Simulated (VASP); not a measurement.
# Co3Sn2S2: what a Hubbard U does to the moments, part 2 of 2

How do the moments of Co3Sn2S2 change with U? The starting structure is a measured crystal structure from the Crystallography Open Database. The reference starts from ferromagnetic moments.

VASP 6.6.1.

Results so far: PBEsol 0.34 μB on Co; PBEsol+U (Co d 1 eV) 0.38 μB on Co.

## 4. Run with PBEsol+U (Co d 2 eV) (continued)

Level of this step: PBEsol, DFT+U (Co d 2 eV), spin-polarised from a ferromagnetic start; plane waves and PAW (Sn_d, Co, S) (VASP).

From OUTCAR (step 4):

```text
  Total       -4.3064864     -4.3064864     -5.1407372      0.0000000      0.0000000      0.0000000
  in kB      -63.4364751    -63.4364751    -75.7253635      0.0000000      0.0000000      0.0000000
  external PRESSURE =     -67.5327713 kB  Pullay stress =       0.0000000 kB

 POSITION                                       TOTAL-FORCE (eV/Angst)
 -----------------------------------------------------------------------------------
      0.00000      0.00000      0.00000         0.000000      0.000000     -0.000000
      0.00000     -0.00000      6.56370         0.000000     -0.000000     -0.000000
     -1.33935      0.77327      2.18790        -0.000000      0.000000     -0.000000
      1.33935      0.77327      2.18790        -0.000000      0.000000      0.000000
      0.00000     -1.54655      2.18790        -0.000000     -0.000000      0.000000
      0.00000     -0.00000      9.41235         0.000000     -0.000000      0.916036
      0.00000     -0.00000      3.71505         0.000000      0.000000     -0.916036
 -----------------------------------------------------------------------------------
    total drift:                               -0.000000      0.000000     -0.000000

  FREE ENERGIE OF THE ION-ELECTRON SYSTEM (eV)
  ---------------------------------------------------
  free  energy   TOTEN  =       -38.3490379331 eV

  energy  without entropy=      -38.3506533537  energy(sigma->0) =      -38.34957641

 magnetization (x)
# of ion       s       p       d       tot
------------------------------------------
    1        0.002  -0.044  -0.008  -0.050
    2        0.008  -0.046  -0.008  -0.046
    3       -0.003  -0.013   0.428   0.411
    4       -0.003  -0.013   0.428   0.411
    5       -0.003  -0.013   0.428   0.411
    6       -0.002  -0.010   0.000  -0.011
    7       -0.002  -0.010   0.000  -0.011
--------------------------------------------------
tot         -0.002  -0.150   1.267   1.116

[... 2 parts as in an earlier step ...]

[... 1 further part left out ...]
[key lines of the parts left out:]
E-fermi :   9.3931
```

PBEsol+U (Co d 2 eV): the moments inside the Co spheres have a mean size of 0.41 μB, and the cell carries 0.99 μB, with no gap.

## 5. Run with PBEsol+U (Co d 4 eV)

Against step 2 the input has LDAU = .TRUE., LDAUTYPE = 2, LDAUL = -1 2 -1, LDAUU = 0 4 0, LDAUJ = 0 0 0, LDAUPRINT = 1 and LASPH = .TRUE..

Contents of INCAR:

```
SYSTEM = Co3Sn2S2
PREC = Accurate
ENCUT = 400
EDIFF = 1E-06
NELM = 150
ISMEAR = 1
SIGMA = 0.15
LREAL = .FALSE.
ALGO = Normal
GGA = PS
NBANDS = 45
ISPIN = 2
MAGMOM = 0 0 2 2 2 0 0
LDAU = .TRUE.
LDAUTYPE = 2
LDAUL = -1 2 -1
LDAUU = 0 4 0
LDAUJ = 0 0 0
LDAUPRINT = 1
LASPH = .TRUE.
LMAXMIX = 4
LORBIT = 11
LWAVE = .FALSE.
LCHARG = .FALSE.
KPAR = 4
```

Contents of POSCAR:

```
Co3Sn2S2
1.0
    2.6786950000      1.5465452793      4.3758000000
   -2.6786950000      1.5465452793      4.3758000000
    0.0000000000     -3.0930905587      4.3758000000
Sn Co S
2 3 2
Direct
    0.0000000000      0.0000000000      0.0000000000
    0.5000000000      0.5000000000      0.5000000000
    0.0000000000      0.5000000000      0.0000000000
    0.5000000000      0.0000000000      0.0000000000
    0.0000000000      0.0000000000      0.5000000000
    0.7170000000      0.7170000000      0.7170000000
    0.2830000000      0.2830000000      0.2830000000
```

Contents of KPOINTS:

```
Automatic mesh
0
Gamma
8 8 8
0 0 0
```

Potentials, in the order of the species: Sn_d, Co and S (PBE family, release 64).

The run is started by

```sh
> mpirun -np 4 vasp_std
```

Log:

```text
[... set-up lines as in an earlier step ...]
 entering main loop
       N       E                     dE             d eps       ncg     rms          rms(c)
DAV:   1     0.618668531392E+03    0.61867E+03   -0.25194E+04 11946   0.179E+03
DAV:   2     0.628307589417E+02   -0.55584E+03   -0.53097E+03 11700   0.479E+02
DAV:   3    -0.290036767893E+02   -0.91834E+02   -0.87692E+02 12485   0.185E+02
DAV:   4    -0.346735210125E+02   -0.56698E+01   -0.55797E+01 13492   0.479E+01
[...]
DAV:  22    -0.339530276811E+02   -0.79882E-05   -0.15820E-05 15082   0.523E-02    0.474E-03
DAV:  23    -0.339530290376E+02   -0.13565E-05   -0.62146E-06 12196   0.266E-02    0.480E-03
DAV:  24    -0.339530294495E+02   -0.41192E-06   -0.61114E-07  6993   0.967E-03
   1 F= -.33953029E+02 E0= -.33954159E+02  d E =0.338820E-02  mag=     3.0103
```

The job ended after 4.8 min (4 MPI ranks of Intel Xeon Platinum 8488C (Sapphire Rapids), shared host; peak memory 1.9 GiB; 19 min of CPU time).

OUTCAR, selected parts (step 5):

```text
  Total       -0.0806035     -0.0806035      0.5299624      0.0000000     -0.0000000      0.0000000
  in kB       -1.1873250     -1.1873250      7.8065842      0.0000000     -0.0000000      0.0000000
  external PRESSURE =       1.8106447 kB  Pullay stress =       0.0000000 kB

 POSITION                                       TOTAL-FORCE (eV/Angst)
 -----------------------------------------------------------------------------------
      0.00000      0.00000      0.00000        -0.000000     -0.000000     -0.000000
      0.00000     -0.00000      6.56370        -0.000000     -0.000000     -0.000000
     -1.33935      0.77327      2.18790         0.000000     -0.000000     -0.000000
      1.33935      0.77327      2.18790         0.000000     -0.000000      0.000000
      0.00000     -1.54655      2.18790         0.000000     -0.000000      0.000000
      0.00000     -0.00000      9.41235        -0.000000      0.000000     -0.170247
      0.00000     -0.00000      3.71505        -0.000000     -0.000000      0.170247
 -----------------------------------------------------------------------------------
    total drift:                               -0.000000      0.000000      0.000000

  FREE ENERGIE OF THE ION-ELECTRON SYSTEM (eV)
  ---------------------------------------------------
  free  energy   TOTEN  =       -33.9530294495 eV

  energy  without entropy=      -33.9564176487  energy(sigma->0) =      -33.95415885

 magnetization (x)
# of ion       s       p       d       tot
------------------------------------------
    1        0.017  -0.047  -0.002  -0.032
    2        0.017  -0.211   0.006  -0.187
    3        0.009  -0.013   1.195   1.191
    4        0.009  -0.013   1.195   1.191
    5        0.009  -0.013   1.195   1.191
    6       -0.003  -0.058   0.000  -0.060
    7       -0.003  -0.058   0.000  -0.060
--------------------------------------------------
tot          0.054  -0.413   3.591   3.232

[... 2 parts as in an earlier step ...]

[... 1 further part left out ...]
[key lines of the parts left out:]
E-fermi :   9.3179
```

PBEsol+U (Co d 4 eV): the moments inside the Co spheres have a mean size of 1.19 μB, and the cell carries 3.01 μB, with no gap.

## 6. All runs side by side

```csv
run,mean size of the moment on Co (μB),cell (μB),gap on the mesh (eV),core minutes
PBEsol,0.34,1.0,none,12.4
PBEsol+U (Co d 1 eV),0.38,1.01,none,13.1
PBEsol+U (Co d 2 eV),0.41,0.99,none,13.9
PBEsol+U (Co d 4 eV),1.19,3.01,none,19.3
```

Core minutes are wall time times ranks of the run shown, on a shared host.

## 7. What came out

```json
{
  "mean size of the moment on Co, PBEsol": "0.34 μB",
  "mean size of the moment on Co, PBEsol+U (Co d 1 eV)": "0.38 μB",
  "mean size of the moment on Co, PBEsol+U (Co d 2 eV)": "0.41 μB",
  "mean size of the moment on Co, PBEsol+U (Co d 4 eV)": "1.19 μB"
}
```

What this shows: In order of rising U the Co moment is 0.34, 0.38, 0.41, 1.19 μB, and no run opens a gap in this ferromagnetic order. DFT+U can end in one of several states, and no search among them was made. LASPH is on in some of these runs and off in others, which adds a little to the differences. Orbital moments aren't included. Moments are counted inside the PAW spheres, so the part between the atoms is missing from them. The magnetic order was set by hand and not searched for; longer or canted orders weren't tried. Further runs on this material are not shown.

[Lines on the potential files, build, host, timing and source positions are cut from VASP's logs without a mark.]

[Logs are printed without paths, hosts, clocks, repeated set-up lines and the standing remarks that a program may print on its own settings, such as how far it seeks lower states.]

[Hosts, paths, dates, database ids (printed as entryN), source tags and the programs' standing remarks are cut or masked in the printed files.]
